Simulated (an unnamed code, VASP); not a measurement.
## Cross-check of MoSe2 between VASP and the unnamed code

Aim: how closely do two programs agree when they are given the same cell, functional and k mesh? Of the first pair: The structure shown is the start of the unnamed-code relaxation below; VASP solves that cell, so the two are compared at the walk's first step.

Calculated with the unnamed code; plane waves, with VASP 6.6.1 beside it; PBEsol with D3(BJ).

**1. The starting structure**

The cell holds 3 atoms: 2 Se and 1 Mo. Its edges and angles: a = 3.292 Å, b = 3.292 Å, c = 18.226 Å, α = 90.0°, β = 90.0°, γ = 120.0°. It derives from MoSe2. As first built, before any earlier steps moved the atoms or strained the cell (in the runner's words): kind sheets cut from a layered crystal; sheets 1. Vacuum lies along c.

**2. The unnamed code: relaxation, PBEsol with D3(BJ)**

The unnamed code runs on its default PAW (the set named soft_2) files.

The two programs are compared at the cell with which this relaxation starts, whose forces are those of its first step.

input.yaml reads:

```yaml
crystal:
  lattice:
    - [3.292001893, 0.0, 0.0]
    - [-1.646000946, 2.850957268, 0.0]
    - [0.0, 0.0, 18.2255359994]
  atoms:
    - { symbol: Se, position: [0.0, 0.0, 0.588489469] }
    - { symbol: Mo, position: [0.333333333, 0.666666667, 0.499822666] }
    - { symbol: Se, position: [0.0, 0.0, 0.411510531] }
kpoints:
  mp_grid: { grid: [6, 6, 1] }
scf:
  occupations: { method: fermi_dirac, width: 0.02 }
  n_extra_bands: 8
hamiltonian:
  xc: pbesol
  pseudopotentials: { kind: paw }
  dispersion: d3bj
output:
  forces: true
  write_potential: true
  volumetric_format: []
relax:
  f_tol: 0.03
  max_steps: 45
  cell: { fix: [c, alpha, beta] }
```

Run with:

```console
> dft run input.yaml --threads 4 --pin off --max-ram 12288MiB --backend cpu --events-out ev --progress --plain --runs-dir out
```

Numbers of over 12 decimals in the logs are rounded to 6 here.

The program printed:

```text
scf.n_extra_bands = 8 over 23 filled bands (N_el = 46.0): the run solves 31 bands
Engine: dft, x86_64-unknown-linux-gnu
Pseudopotentials: kind: paw
Pseudopotential: Se, paw, valence charge 16, recommended cutoff 420 eV (normal), Se.paw
Pseudopotential: Mo, paw, valence charge 14, recommended cutoff 420 eV (normal), Mo.paw
Functional definition: PBEsol
  exchange = pbesol_x
  correlation = pbesol_c
Crystal: 3 atoms, lattice volume = 171.053 Å³
Basis set: ecut = 420 eV, 3397 PW (Γ), exchange–correlation on 48×48×250 points (8 copies of the dense FFT grid, shifted against one another)
Bands: 31, of which v1, the nominal top of the filled ones, is band 23 counted from 1 (22 counted from 0)
Symmetry: 6 space group operations
Space group: P3m1 (ITA 156), of the structure as read, at distance tolerance 5.6e-5 Å
k-points: 7 of 36 (time reversal used)
Non-local potential: Se, projectors of the file, l = 0: 2, l = 1: 2, l = 2: 3, l = 3: 1
Non-local potential: Mo, projectors of the file, l = 0: 3, l = 1: 2, l = 2: 2, l = 3: 1
PAW form: soft (Blöchl's): semilocal exchange-correlation on the pseudo side does not see the compensation charge
PAW frozen core: Se, regenerated for the run's functional, and the local potential with it (the file was generated under x = pbe(κ = 0.804, μ = 0.219515), c = pbe(β = 0.066725))
PAW frozen core: Mo, regenerated for the run's functional, and the local potential with it (the file was generated under x = pbe(κ = 0.804, μ = 0.219515), c = pbe(β = 0.066725))
PAW one-centre angular grid: Se, 590 points (default); XC on 64 Gauss nodes
PAW one-centre angular grid: Mo, 590 points (default); XC on 64 Gauss nodes
Initial density: superposition of atomic densities (neutral atoms: chi_scale 0, normalization atom), corrected by the library's trained network
Initial wavefunctions: pseudopotential atomic-orbital guess
Functional: x = pbesol(κ = 0.804, μ = 0.123457), c = pbesol(β = 0.046)
SCF iter   1: F=—  HF=-15748.803768 eV  |F-HF|=—  |Δ(HF+E_count)|=         —  Δρ=3.26e-3  dr2=7.09e-3  ethr=1.77e-3  ⟨swp⟩=9.1  Hψ=1084  notcnv=0
preconditioner: auto → none  [insulator: Δε(μ)=1.448 eV  Ē_g=10.135 eV  σ=0.020 eV  W_gap=1.00  n_scr=12 (ndim 8)  ℏωp=12.0 eV  f_vac=0.639  D(μ)=0.00/eV (n_scr^D=0)  ε∞_Penn≈2.4]
SCF iter   2: F=—  HF=-15748.806021 eV  |F-HF|=—  |Δ(HF+E_count)|=   2.25e-3  Δρ=1.75e-3  dr2=3.65e-3  ethr=1.54e-5  ⟨swp⟩=4.0  Hψ=568  notcnv=0  defer=25
SCF iter   3: F=—  HF=-15748.809955 eV  |F-HF|=—  |Δ(HF+E_count)|=   3.93e-3  Δρ=2.05e-3  dr2=2.21e-2  ethr=7.93e-6  ⟨swp⟩=2.0  Hψ=303  notcnv=0  defer=25  recentre
SCF iter   4: F=—  HF=-15748.807351 eV  |F-HF|=—  |Δ(HF+E_count)|=   2.60e-3  Δρ=4.79e-4  dr2=1.70e-4  ethr=7.93e-6  ⟨swp⟩=2.0  Hψ=273  notcnv=0  defer=25
SCF iter   5: F=—  HF=-15748.807599 eV  |F-HF|=—  |Δ(HF+E_count)|=   2.48e-4  Δρ=2.53e-4  dr2=1.03e-3  ethr=3.70e-7  ⟨swp⟩=3.4  Hψ=435  notcnv=0  defer=25
SCF iter   6: F=—  HF=-15748.807497 eV  |F-HF|=—  |Δ(HF+E_count)|=   1.02e-4  Δρ=3.99e-5  dr2=4.36e-6  ethr=3.70e-7  ⟨swp⟩=2.0  Hψ=250  notcnv=0  defer=25
SCF iter   7: F=—  HF=-15748.807383 eV  |F-HF|=—  |Δ(HF+E_count)|=   1.14e-4  Δρ=1.35e-5  dr2=2.02e-7  ethr=9.47e-9  ⟨swp⟩=2.3  Hψ=261  notcnv=0  defer=25
SCF iter   8: F=-15748.807383 eV  HF=-15748.807383 eV  |F-HF|=1.97e-8  |Δ(HF+E_count)|=   9.94e-8  Δρ=3.16e-6  dr2=1.32e-8  ethr=2.17e-10  ⟨swp⟩=10.9  Hψ=1440  notcnv=0
SCF 1 converged in 8 iterations: F = -15748.807383 eV  dr2 = 1.32e-8
  greatest PAW one-centre occupation: 1.000 electrons in one spin orbital (limit 2), on the Se atom at site 2 (counted from 0), in its partial waves of l = 2
relax step   1: F+E_penalty+E_count = -15748.80738305 eV  Δ(F+E_penalty+E_count) = +0.000e0 eV  max|allowed force component| = 7.367e-1 eV/Å  Δτ_max = 0.0000 Å  P = +0.300 GPa  Ω = 171.053 Å³  fix = [c, alpha, beta]  reactions: c +2.066 GPa  (8 SCF iters, dr2 threshold 1.00e-7 eV, accepted)
[...]
relax step   4: F+E_penalty+E_count = -15748.85843508 eV  Δ(F+E_penalty+E_count) = -2.403e-4 eV  max|allowed force component| = 5.375e-3 eV/Å  Δτ_max = 0.0021 Å  P = -0.016 GPa  Ω = 165.259 Å³  energy of the carried Pulay correction = +2.785e-4 eV  fix = [c, alpha, beta]  reactions: c -0.029 GPa  (4 SCF iters, dr2 threshold 1.99e-7 eV, accepted)
[...]
relax step   5: F+E_penalty+E_count = -15748.85815360 eV  Δ(F+E_penalty+E_count) = +2.815e-4 eV  max|allowed force component| = 5.374e-3 eV/Å  Δτ_max = 0.0000 Å  P = -0.015 GPa  Ω = 165.259 Å³  fix = [c, alpha, beta]  reactions: c -0.029 GPa  stress off target by 8.83e-3 GPa on what of the cell is left free  SCF on the basis re-selected at this cell (its energy is not comparable with the rows above)  (8 SCF iters)
basis re-selected at this cell: Δ(F+E_penalty+E_count) = +2.815e-4 eV, ΔP = +0.000 GPa vs the last step (what re-selecting the basis moved, of the pressure what is left beyond the Pulay correction that the steps carried, after the strain that the cell walked since its last selection, with what the two solves' SCF thresholds leave and, on support functions, any second-order correction that the steps lacked; it is no m [...]
WARN: The output density's exchange-correlation potential varies sharply where the density is thin. Do not read a vacuum level from v_tot or v_xc, or from such a field of the output density. On a cell that repeats whose density bears no net charge and no dipole along the vacuum's axis use v_es (v_loc + v_h of the components); under efield.dipole_correction with no amplitude use v_es + v_field, which holds any externa [...]
SCF converged after 8 iterations
Free energy (F): -15748.858154 eV
Harris-Foulkes:  -15748.858154 eV  (|F-HF|=5.46e-12)
Internal energy: -15748.858154 eV  (E = F + TS)
E sigma→0 (E₀):  -15748.858154 eV
Fermi energy:    1.787602 eV
--- Per-component energies (eV) ---
  E_band       = -1322.539913
  E_kinetic    = 681.388692
  E_local      = -38499.374608  (includes V_loc(G=0)·N_el)
  E_nonlocal   = -1039.943279
  E_hartree    = 18836.000989
  E_xc         = -390.629939
  E_vxc        = -426.671999  (∫ρ·V_xc dr)
  E_paw        = -6879.785379  (= ΣΔE_a)
  E_vpaw       = 290.060246  (= ΣTr[D̂ρ^β])
  E_aug_tail   = -0.001176  (compensation charges beyond the density's cutoff)
  E_ewald      = 11542.133227
  E_disp       = -0.872882  (pairwise vdW)
  E_core_change = 2.226200  (= ΣΔE_core)
  E_smearing   = -0.000000  (= −TS)
  E_closure    = 0.000000  (closes the sum)
  Σ components = -15748.858154   (vs F -15748.858154, Δ=0.00e0)
--- Forces (eV/Å), atoms counted from 1 ---
  atom   1  Se    -0.00000000     0.00000000    -0.00537384
  atom   2  Mo     0.00000000     0.00000000     0.00086136
  atom   3  Se    -0.00000000    -0.00000000     0.00451258
  max |Σ_I F_I| component: 8.90e-8 eV/Å
--- Stress (GPa, compression-positive) ---
       -0.008833       0.000000      -0.000000
        0.000000      -0.008833      -0.000000
       -0.000000      -0.000000      -0.028654
  P = ⅓ Tr σ = -0.0154 GPa (-0.154 kbar)
--- Band table (eV; the first three rows and the last of 7) ---
  k-point 0: bands = [... 19 lower, -1.0527, -0.0534, -0.0534, 0.5416, 4.0835, 4.0835, 4.3319, 4.3319, ... 4 higher]
  k-point 1: bands = [... 19 lower, -0.7000, -0.6217, -0.0375, 0.4071, 3.1184, 3.4704, 3.7988, 4.5668, ... 4 higher]
  k-point 2: bands = [... 19 lower, -1.4531, -0.7878, -0.1081, 0.1256, 2.9664, 3.1734, 4.1346, 5.0980, ... 4 higher]
  k-point 6: bands = [... 19 lower, -2.4385, -2.1148, -1.2420, 1.0048, 2.6900, 3.5192, 4.2881, 5.7154, ... 4 higher]
--- Relaxed structure (4 steps of the walk, 3 accepted, 1 SCFs on fresh bases) ---
  F+E_penalty+E_count = -15748.85815360 eV   max|allowed force component| = 5.374e-3 eV/Å   (the final SCF, on the basis selected at the relaxed cell)
  cell:  # Å, volume = 165.2585 Å³
    - [3.235761, -2.8374333982438515e-10, 0]
    - [-1.617881, 2.802251, 0]
    - [0, 0, 18.2255359994]
  atoms:
    - { symbol: Se, position: [-2.3377295269269616e-17, -1.2335811399084733e-17, 0.591648] }
    - { symbol: Mo, position: [0.333333, 0.666667, 0.499940] }
    - { symbol: Se, position: [-2.6013938666845623e-17, -1.2335811399084731e-17, 0.408235] }
```

It took 7.8 s on 4 threads of Intel Xeon at 2.70GHz, shared host; peak memory 0.51 GiB.

**3. VASP: single point, PBEsol with D3(BJ), start cell, pair 1**

The same cell, functional, mesh and smearing now go to VASP, with its own data sets.

Lines of VASP's logs that name or quote its potential files are left out.

INCAR reads:

```
SYSTEM = MoSe2
PREC = Accurate
ENCUT = 400
EDIFF = 1E-06
NELM = 120
ISMEAR = -1
SIGMA = 0.02
LREAL = .FALSE.
ALGO = Normal
GGA = PS
IVDW = 12
NBANDS = 19
LASPH = .TRUE.
LORBIT = 11
LWAVE = .FALSE.
LCHARG = .FALSE.
ISIF = 2
GGA_COMPAT = .FALSE.
EFERMI = MIDGAP
```

POSCAR reads:

```
MoSe2
1.0
    3.2920020000      0.0000000000      0.0000000000
   -1.6460010000      2.8509570000      0.0000000000
    0.0000000000      0.0000000000     18.2255360000
Se Mo
2 1
Direct
    1.0000000000      0.0000000000      0.5884894688
    1.0000000000      0.0000000000      0.4115105312
    0.3333333333      0.6666666667      0.4998226664
```

KPOINTS reads:

```
Automatic mesh
0
Gamma
6 6 1
0 0 0
```

PAW data sets: Se and Mo_sv (PBE family, release 64).

Run with:

```console
> mpirun -np 1 vasp_std
```

The program printed:

```text
[banner, memory and clock lines left out]
running    1 mpi-ranks, on    1 nodes
 distrk:  each k-point on    1 cores,    1 groups
 distr:  one band on    1 cores,    1 groups

 POSCAR found type information on POSCAR SeMo
 POSCAR found :  2 types and       3 ions
|                                                                             |
|               ----> ADVICE to this user running VASP <----                  |
|                                                                             |
|     You enforced a specific xc type in the INCAR file but a different       |
|     [... a line on the potential file left out ...]
|     I HOPE YOU KNOW WHAT YOU ARE DOING!                                     |
|                                                                             |

 LDA part: xc-table for (Slater+PW92), standard interpolation
 POSCAR, INCAR and KPOINTS ok, starting setup
 FFT: planning ... GRIDC
 FFT: planning ... GRID_SOFT
 FFT: planning ... GRID
 WAVECAR not read
 entering main loop
       N       E                     dE             d eps       ncg     rms          rms(c)
DAV:   1     0.125223793090E+03    0.12522E+03   -0.12291E+04   362   0.891E+02
DAV:   2    -0.136928618975E+02   -0.13892E+03   -0.13730E+03   363   0.211E+02
DAV:   3    -0.225145025049E+02   -0.88216E+01   -0.87596E+01   355   0.480E+01
DAV:   4    -0.226062118578E+02   -0.91709E-01   -0.91626E-01   333   0.523E+00
DAV:   5    -0.226076614335E+02   -0.14496E-02   -0.14495E-02   358   0.627E-01    0.201E+01
DAV:   6    -0.218926554431E+02    0.71501E+00   -0.75843E+00   280   0.166E+01    0.548E+00
DAV:   7    -0.217342712915E+02    0.15838E+00   -0.43106E+00   287   0.113E+01    0.521E+00
DAV:   8    -0.215519583919E+02    0.18231E+00   -0.85455E-01   301   0.545E+00    0.992E-01
DAV:   9    -0.215497208259E+02    0.22376E-02   -0.37730E-02   312   0.111E+00    0.627E-01
DAV:  10    -0.215482160812E+02    0.15047E-02   -0.79126E-03   301   0.602E-01    0.861E-02
DAV:  11    -0.215480367227E+02    0.17936E-03   -0.49096E-04   320   0.128E-01    0.558E-02
DAV:  12    -0.215480119953E+02    0.24727E-04   -0.31175E-04   344   0.799E-02    0.233E-02
DAV:  13    -0.215480905572E+02   -0.78562E-04   -0.16841E-04   352   0.463E-02    0.176E-02
DAV:  14    -0.215482783968E+02   -0.18784E-03   -0.37174E-05   340   0.305E-02    0.167E-02
DAV:  15    -0.215482995760E+02   -0.21179E-04   -0.92046E-06   305   0.133E-02    0.534E-03
DAV:  16    -0.215483241373E+02   -0.24561E-04   -0.87359E-06   300   0.845E-03    0.388E-03
DAV:  17    -0.215483615234E+02   -0.37386E-04   -0.31312E-06   304   0.538E-03    0.286E-03
DAV:  18    -0.215483900531E+02   -0.28530E-04   -0.11161E-06   250   0.318E-03    0.180E-03
DAV:  19    -0.215484094833E+02   -0.19430E-04   -0.11771E-06   274   0.323E-03    0.921E-04
DAV:  20    -0.215484141120E+02   -0.46288E-05   -0.23087E-07   244   0.131E-03    0.453E-04
DAV:  21    -0.215484152279E+02   -0.11159E-05   -0.57004E-08   209   0.594E-04    0.119E-04
DAV:  22    -0.215484154326E+02   -0.20465E-06   -0.68295E-09   172   0.234E-04
   1 F= -.22397723E+02 E0= -.22397723E+02  d E =-.361588E-16
```

OUTCAR, selected parts (step 3):

```text
ion  position               nearest neighbor table
   1  0.000  0.000  0.588-   3 2.49   3 2.49   3 2.49
   2  0.000  0.000  0.412-   3 2.49   3 2.49   3 2.49
   3  0.333  0.667  0.500-   2 2.49   2 2.49   2 2.49   1 2.49   1 2.49   1 2.49

  LATTYP: Found a hexagonal cell.
 ALAT       =     3.2920020000
 C/A-ratio  =     5.5363076936

 Subroutine GETGRP returns: Found  6 space group operations
 (whereof  6 operations were pure point group operations)

The static configuration has the point symmetry C_3v.

 Found      7 irreducible k-points:

   k-points           NKPTS =      7   k-points in BZ     NKDIM =      7   number of bands    NBANDS=     19

   dimension x,y,z NGX =    24 NGY =   24 NGZ =  120
   dimension x,y,z NGXF=    48 NGYF=   48 NGZF=  240

   ENCUT  =  400.0 eV  29.40 Ry    5.42 a.u.   5.37  5.37 29.72*2*pi/ulx,y,z

   NELECT =      26.0000    total number of electrons

 k-points in reciprocal lattice and weights: Automatic mesh
   0.00000000  0.00000000  0.00000000       0.028
   0.16666667  0.00000000  0.00000000       0.167
   0.33333333  0.00000000  0.00000000       0.167
   0.50000000  0.00000000  0.00000000       0.083
   0.16666667  0.16666667  0.00000000       0.167
   0.33333333  0.16666667  0.00000000       0.333
   0.33333333  0.33333333  0.00000000       0.056

 average (electrostatic) potential at core
       1 -59.2887       2 -59.2865       3 -82.6435

 E-fermi :  -0.7423

 k-point     1 :       0.0000    0.0000    0.0000
  band No.  band energies     occupation
    ...
      9      -3.8232      2.00000
     10      -3.1328      2.00000
     11      -2.7394      2.00000
     12      -2.7394      2.00000
     13      -1.5471      2.00000
     14       1.5536      0.00000
     15       1.5536      0.00000
     16       1.9170      0.00000
     17       1.9170      0.00000
     18       3.4195      0.00000
    ...

 k-point     2 :       0.1667    0.0000    0.0000
  band No.  band energies     occupation
    ...
      9      -4.1982      2.00000
     10      -3.4402      2.00000
     11      -3.2790      2.00000
     12      -2.3579      2.00000
     13      -1.7905      2.00000
     14       0.8518      0.00000
     15       1.0170      0.00000
     16       1.3829      0.00000
     17       2.0869      0.00000
     18       4.0466      0.00000
    ...

 k-point     3 :       0.3333    0.0000    0.0000
  band No.  band energies     occupation
    ...
      9      -5.3643      2.00000
     10      -4.0743      2.00000
     11      -2.9468      2.00000
     12      -2.6051      2.00000
     13      -2.4439      2.00000
     14       0.6740      0.00000
     15       0.6746      0.00000
     16       1.7544      0.00000
     17       2.7360      0.00000
     18       5.1762      0.00000
    ...

 Edisp (eV)   -0.84931

  Total      -0.60424    -0.60424     2.26462     0.00000     0.00000     0.00000
  in kB      -5.65969    -5.65969    21.21167     0.00000     0.00000     0.00000
  external pressure =        3.30 kB  Pullay stress =        0.00 kB

  energy-cutoff  :      400.00
  volume of cell :      171.05
      direct lattice vectors                 reciprocal lattice vectors
     3.292002000  0.000000000  0.000000000     0.303766523  0.175379706  0.000000000
    -1.646001000  2.850957000  0.000000000     0.000000000  0.350759412  0.000000000
     0.000000000  0.000000000 18.225536000     0.000000000  0.000000000  0.054868071

 POSITION                                       TOTAL-FORCE (eV/Angst)
 -----------------------------------------------------------------------------------
      0.00000      0.00000     10.72554         0.000000      0.000000      0.693026
      0.00000      0.00000      7.50000         0.000000     -0.000000     -0.791572
     -0.00000      1.90064      9.10954        -0.000000     -0.000000      0.098546
 -----------------------------------------------------------------------------------
    total drift:                                0.000000      0.000005      0.000186

  FREE ENERGIE OF THE ION-ELECTRON SYSTEM (eV)
  ---------------------------------------------------
  free  energy   TOTEN  =       -22.3977232591 eV

  energy  without entropy=      -22.3977232591  energy(sigma->0) =      -22.39772326

 total charge
# of ion       s       p       d       tot
------------------------------------------
    1        1.478   2.346   0.069   3.893
    2        1.477   2.349   0.070   3.896
    3        2.287   6.202   4.014  12.503
--------------------------------------------------
tot          5.242  10.897   4.153  20.292

[... 3 further parts left out ...]
```

[end of part 1 of 2]

[Lines on the potential files, build, host, timing and source positions are cut from VASP's logs without a mark.]

[Logs are printed without paths, hosts, clocks, repeated set-up lines and the standing remarks that a program may print on its own settings, such as how far it seeks lower states.]

[Hosts, paths, dates, database ids (printed as entryN), source tags and the programs' standing remarks are cut or masked in the printed files.]

[VASP runs that did not converge can be left out without a line of their own.]
